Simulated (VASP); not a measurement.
# LuAs (Fm-3m) in VASP: single point with LDA

Aim: the single point of LuAs with LDA.

Program: VASP 6.6.1. These are calculated values, not measurements. Logs are shortened: lines on timing, memory, paths and dates and some standing lists are left out, and cuts for length are marked.

## Step 1: The cell of the first run

The structure is cubic, space group Fm-3m (No. 225). The conventional cell has a = 5.676 Å, b = 5.676 Å, c = 5.676 Å, α = 90.00°, β = 90.00°, γ = 90.00°. Lu (site symmetry m-3m) has 6 As at 2.84 Å within 3.7 Å. Within 3.7 Å of As (site symmetry m-3m) lie 6 Lu at 2.84 Å.

## Step 2: Single point, LDA

INCAR

```
ALGO     = Normal         # electronic algorithm
EDIFF    = 1E-6           # SCF threshold, eV
ENCUT    = 600            # plane-wave cutoff, eV
GGA      = CA             # functional
GGA_COMPAT= F            
ISIF     = 2              # what is computed and relaxed
ISMEAR   = 0              # smearing method
LASPH    = T              # aspherical terms in the spheres
LCHARG   = F              # write CHGCAR
LREAL    = F              # projectors in reciprocal space
LWAVE    = F              # write WAVECAR
NBANDS   = 22             # bands
NELM     = 120            # most SCF steps
PREC     = Accurate       # precision mode
SIGMA    = 0.05           # smearing width, eV
```

KPOINTS

```
k-points
0
Gamma
  7 7 7
```

POSCAR

```
LuAs
1.0
    0.0000000000      2.8381900000      2.8381900000
    2.8381900000      0.0000000000      2.8381900000
    2.8381900000      2.8381900000      0.0000000000
Lu As
1 1
Direct
    0.5000000000      0.5000000000      0.5000000000
    0.0000000000      0.0000000000      0.0000000000
```

Potentials or basis: VASP PAW PBE potentials, release 64 (Lu, As).

Command:

```
$ cat potpaw_PBE.64/Lu/POTCAR potpaw_PBE.64/As/POTCAR > POTCAR
$ mpirun -np 1 vasp_std > vasp.out
```

OUTCAR:

```text
EDIFF = 1E-6
   ENCUT = 600
   GGA = CA
   ISIF = 2
   ISMEAR = 0
   LASPH = T
   LREAL = F
   NELM = 120
   PREC = Accurate

 ion  position               nearest neighbor table
   1  0.500  0.500  0.500-   2 2.84   2 2.84   2 2.84   2 2.84   2 2.84   2 2.84
   2  0.000  0.000  0.000-   1 2.84   1 2.84   1 2.84   1 2.84   1 2.84   1 2.84

  LATTYP: Found a face centered cubic cell.
 ALAT       =     5.6763800000

  Lattice vectors:

 A1 = (   0.0000000000,   2.8381900000,   2.8381900000)
 A2 = (   2.8381900000,   0.0000000000,   2.8381900000)
 A3 = (   2.8381900000,   2.8381900000,   0.0000000000)

Analysis of symmetry for initial positions (statically):
=====================================================================
 Subroutine PRICEL returns:
 Original cell was already a primitive cell.

 Routine SETGRP: Setting up the symmetry group for a
 face centered cubic supercell.

 Subroutine GETGRP returns: Found 48 space group operations
 (whereof 48 operations were pure point group operations)
 out of a pool of 48 trial point group operations.

The static configuration has the point symmetry O_h .

Analysis of symmetry for dynamics (positions and initial velocities):
=====================================================================
 Subroutine PRICEL returns:
 Original cell was already a primitive cell.

 Routine SETGRP: Setting up the symmetry group for a
 face centered cubic supercell.

 Subroutine GETGRP returns: Found 48 space group operations
 (whereof 48 operations were pure point group operations)
 out of a pool of 48 trial point group operations.

The dynamic configuration has the point symmetry O_h .

 Subroutine INISYM returns: Found 48 space group operations
 (whereof 48 operations are pure point group operations),
 and found     1 'primitive' translations

----------------------------------------------------------------------------------------

                                     Primitive cell

  volume of cell :      45.7251

  direct lattice vectors                    reciprocal lattice vectors
     0.000000000  2.838190000  2.838190000    -0.176168615  0.176168615  0.176168615
     2.838190000  0.000000000  2.838190000     0.176168615 -0.176168615  0.176168615
     2.838190000  2.838190000  0.000000000     0.176168615  0.176168615 -0.176168615

  length of vectors
     4.013806791  4.013806791  4.013806791     0.305132991  0.305132991  0.305132991

  position of ions in fractional coordinates (direct lattice)
     0.500000000  0.500000000  0.500000000
     0.000000000  0.000000000  0.000000000

  ion indices of the primitive-cell ions
   primitive index   ion index
                 1           1
                 2           2

----------------------------------------------------------------------------------------

 KPOINTS: k-points

Automatic generation of k-mesh.
 Grid dimensions read from file:
 generate k-points for:    7    7    7

 Generating k-lattice:

  Cartesian coordinates                     Fractional coordinates (reciprocal lattice)
    -0.025166945  0.025166945  0.025166945     0.142857143  0.000000000  0.000000000
     0.025166945 -0.025166945  0.025166945     0.000000000  0.142857143  0.000000000
     0.025166945  0.025166945 -0.025166945     0.000000000  0.000000000  0.142857143

  Length of vectors
     0.043590427  0.043590427  0.043590427

  Shift w.r.t. Gamma in fractional coordinates (k-lattice)
     0.000000000  0.000000000  0.000000000

 Subroutine IBZKPT returns following result:
 ===========================================

 Found     20 irreducible k-points:

 Following reciprocal coordinates:
            Coordinates               Weight
  0.000000  0.000000  0.000000      1.000000
  0.142857  0.000000  0.000000      8.000000
  0.285714  0.000000  0.000000      8.000000
  0.428571  0.000000  0.000000      8.000000
  0.142857  0.142857  0.000000      6.000000
  0.285714  0.142857  0.000000     24.000000
[... 12 lines left out ...]
 -0.428571  0.428571  0.142857     24.000000
 -0.285714  0.428571  0.142857     24.000000
   k-points           NKPTS =     20   k-points in BZ     NKDIM =     20   number of bands    NBANDS=     22
   number of dos      NEDOS =    301   number of ions     NIONS =      2
   total plane-waves  NPLWV =  32768
   dimension x,y,z NGX =    32 NGY =   32 NGZ =   32
   dimension x,y,z NGXF=    64 NGYF=   64 NGZF=   64
   ions per type =               1   1
   NGX,Y,Z   is equivalent  to a cutoff of  13.25, 13.25, 13.25 a.u.
   NGXF,Y,Z  is equivalent  to a cutoff of  26.51, 26.51, 26.51 a.u.
 SYSTEM =  unknown system
   PREC   = accura    normal or accurate (medium, high low for compatibility)
   ISTART =      0    job   : 0-new  1-cont  2-samecut
   ICHARG =      2    charge: 1-file 2-atom 10-const
   ISPIN  =      1    spin polarized calculation?
   LNONCOLLINEAR =      F non collinear calculations
   LSORBIT =      F    spin-orbit coupling
   LASPH  =      T    aspherical Exc in radial PAW
   ENCUT  =  600.0 eV  44.10 Ry    6.64 a.u.   8.02  8.02  8.02*2*pi/ulx,y,z
   NELM   =    120;   NELMIN=  2; NELMDL= -5     # of ELM steps
   EDIFF  = 0.1E-05   stopping-criterion for ELM
   LREAL  =      F    real-space projection
   EDIFFG = 0.1E-04   stopping-criterion for IOM
   NSW    =      0    number of steps for IOM
   IBRION =     -1    ionic relax: 0-MD 1-quasi-New 2-CG
   NFREE  =      0    steps in history (QN), initial steepest desc. (CG)
   ISIF   =      2    stress and relaxation
   ISYM   =      2    0-nonsym 1-usesym 2-fastsym
   POTIM  = 0.5000    time-step for ionic-motion
   TEBEG  =    0.0;   TEEND  =   0.0 temperature during run
   PSTRESS=    0.0 pullay stress
   NELECT =      30.0000    total number of electrons
   NUPDOWN=      -1.0000    fix difference up-down
   EMIN   =  10.00;   EMAX   =-10.00  energy-range for DOS
   EFERMI =   0.00;   METHOD = LEGACY
   ISMEAR =     0;   SIGMA  =   0.05  broadening in eV -4-tet -1-fermi 0-gaus
   EFERMI_NEDOS =   21; number of points for ismear=-14 and -15
   IALGO  =     38    algorithm
   IMIX   =      4    mixing-type and parameters
     AMIX     =   0.40;   BMIX     =  1.00
     AMIX_MAG =   1.60;   BMIX_MAG =  1.00
  volume/ion in A,a.u.               =      22.86       154.28
  Fermi-wavevector in a.u.,A,eV,Ry     =   1.422538  2.688206 27.532933  2.023614
  Thomas-Fermi vector in A             =   2.543231
   LORBIT       =      0    0 simple, 1 ext, 2 COOP (PROOUT), +10 PAW based schemes
   GGA     = CA    functional components
   LHFCALC =     F    Hartree Fock is set to
   AEXX    =    0.0000 exact exchange contribution
   IVDW    =     0    specifies the selected vdW correction
   LEPSILON=     F    determine dielectric tensor
   LRPA    =     F    only Hartree local field effects (RPA)
 non-spin polarized calculation
 Gauss-broadening in eV      SIGMA  =   0.05
  energy-cutoff  :      600.00
  volume of cell :       45.73
 maximum number of plane-waves:      1541
   NGX = 17   NGY = 17   NGZ = 17

 number of electron      29.9999998 magnetization

 Free energy of the ion-electron system (eV)
  ---------------------------------------------------
  ext. energy  EPLUGINS =         0.00000000
  ---------------------------------------------------
  free energy    TOTEN  =       -13.54006657 eV

  energy without entropy =      -13.53928044  energy(sigma->0) =      -13.53967350

 E-fermi :   3.2497     XC(G=0): -11.0525

 val. band max:        3.2258755058   @ k =   0.1429   0.1429   0.0000
 cond. band min:       3.4559081471   @ k =   0.2857   0.2857   0.0000
 fundamental gap:      0.2300326413
 Fermi energy:         3.2497222842

 k-point     1 :       0.0000    0.0000    0.0000
  band No.  band energies     occupation
      1     -52.3774      2.00000
      2     -23.2076      2.00000
      3     -23.2076      2.00000
      4     -23.2076      2.00000
      5      -8.1386      2.00000
      6      -1.5079      2.00000
[... 14 lines left out ...]
     21       6.7155      0.00000
     22      11.5494      0.00000

 k-point     2 :       0.1429    0.0000    0.0000
  band No.  band energies     occupation
      1     -52.3767      2.00000
      2     -23.2347      2.00000
      3     -23.2098      2.00000
      4     -23.2098      2.00000
      5      -7.8870      2.00000
      6      -1.5148      2.00000
[... 14 lines left out ...]
     21       8.3058      0.00000
     22      12.3276      0.00000

 k-point     3 :       0.2857    0.0000    0.0000
  band No.  band energies     occupation
      1     -52.3751      2.00000
      2     -23.2948      2.00000
      3     -23.2149      2.00000
      4     -23.2149      2.00000
      5      -7.2298      2.00000
      6      -1.5324      2.00000
[... 14 lines left out ...]
     21       9.8970      0.00000
     22      12.4969      0.00000

 k-point     4 :       0.4286    0.0000    0.0000
  band No.  band energies     occupation
      1     -52.3738      2.00000
      2     -23.3421      2.00000
      3     -23.2190      2.00000
      4     -23.2190      2.00000
      5      -6.5396      2.00000
      6      -1.5840      2.00000
[... 14 lines left out ...]
     21      10.7753      0.00000
     22      12.2322      0.00000

 k-point     5 :       0.1429    0.1429    0.0000
  band No.  band energies     occupation
      1     -52.3764      2.00000
      2     -23.2317      2.00000
      3     -23.2165      2.00000
      4     -23.2165      2.00000
      5      -7.8203      2.00000
      6      -1.5052      2.00000
[... 317 lines left out ...]
 k-point    18 :      -0.4286    0.2857    0.1429
  band No.  band energies     occupation
      1     -52.3730      2.00000
      2     -23.3173      2.00000
      3     -23.2617      2.00000
      4     -23.2340      2.00000
      5      -6.5653      2.00000
      6      -1.4946      2.00000
[... 14 lines left out ...]
     21      10.6655      0.00000
     22      12.6111      0.00000

 k-point    19 :      -0.4286    0.4286    0.1429
  band No.  band energies     occupation
      1     -52.3725      2.00000
      2     -23.3117      2.00000
      3     -23.2659      2.00000
      4     -23.2517      2.00000
      5      -6.6850      2.00000
      6      -1.4887      2.00000
[... 14 lines left out ...]
     21       9.8113      0.00000
     22      13.3476      0.00000

 k-point    20 :      -0.2857    0.4286    0.1429
  band No.  band energies     occupation
      1     -52.3724      2.00000
      2     -23.2950      2.00000
      3     -23.2910      2.00000
      4     -23.2484      2.00000
      5      -6.5578      2.00000
      6      -1.4907      2.00000
[... 14 lines left out ...]
     21      11.4694      0.00000
     22      13.2631      0.00000

------------------------ aborting loop because EDIFF is reached ----------------------------------------

  FORCE on cell =-STRESS in cart. coord.  units (eV):
  Direction    XX          YY          ZZ          XY          YZ          ZX
  --------------------------------------------------------------------------------------
  -------------------------------------------------------------------------------------
  Total       -1.3458858     -1.3458858     -1.3458858      0.0000000      0.0000000      0.0000000
  in kB      -47.1589787    -47.1589787    -47.1589787      0.0000000      0.0000000      0.0000000
  external PRESSURE =     -47.1589787 kB  Pullay stress =       0.0000000 kB

 VOLUME and BASIS-vectors are now :
 -----------------------------------------------------------------------------
  energy-cutoff  :      600.00
  volume of cell :       45.73
      direct lattice vectors                 reciprocal lattice vectors
     0.000000000  2.838190000  2.838190000    -0.176168615  0.176168615  0.176168615
     2.838190000  0.000000000  2.838190000     0.176168615 -0.176168615  0.176168615
     2.838190000  2.838190000  0.000000000     0.176168615  0.176168615 -0.176168615

 POSITION                                       TOTAL-FORCE (eV/Angst)
 -----------------------------------------------------------------------------------
      2.83819      2.83819      2.83819        -0.000000      0.000000     -0.000000
      0.00000      0.00000      0.00000         0.000000     -0.000000      0.000000
 -----------------------------------------------------------------------------------
    total drift:                               -0.000000     -0.000000      0.000000

  FREE ENERGIE OF THE ION-ELECTRON SYSTEM (eV)
  ---------------------------------------------------
  free  energy   TOTEN  =       -13.5400665652 eV

  energy  without entropy=      -13.5392804358  energy(sigma->0) =      -13.53967350
```

Run time: 26 s. Hardware: 1 thread of Intel Xeon 8259CL, shared host; peak memory 0.18 GiB.

What came out:

- Free energy: -13.5401 eV
- Pressure: -4.7 GPa
- Band gap on the k mesh: zero (bands 15 and 16 overlap by 1.17 eV)

Levels at points of the mesh, in eV from the Fermi level:
| k point | band 13 | band 14 | band 15 | band 16 | band 17 | band 18 |
| --- | --- | --- | --- | --- | --- | --- |
| (0.00, 0.00, 0.00) | 0.84 | 0.84 | 0.84 | 1.59 | 1.59 | 1.59 |

Caveat: the cell stands under tension; the PAW data sets were made with another functional, which shifts forces and pressure a little; spin-orbit coupling is left out, which moves the levels of the heavy elements.

The gap in the log of VASP goes by the Fermi energy; the results here count the filled bands.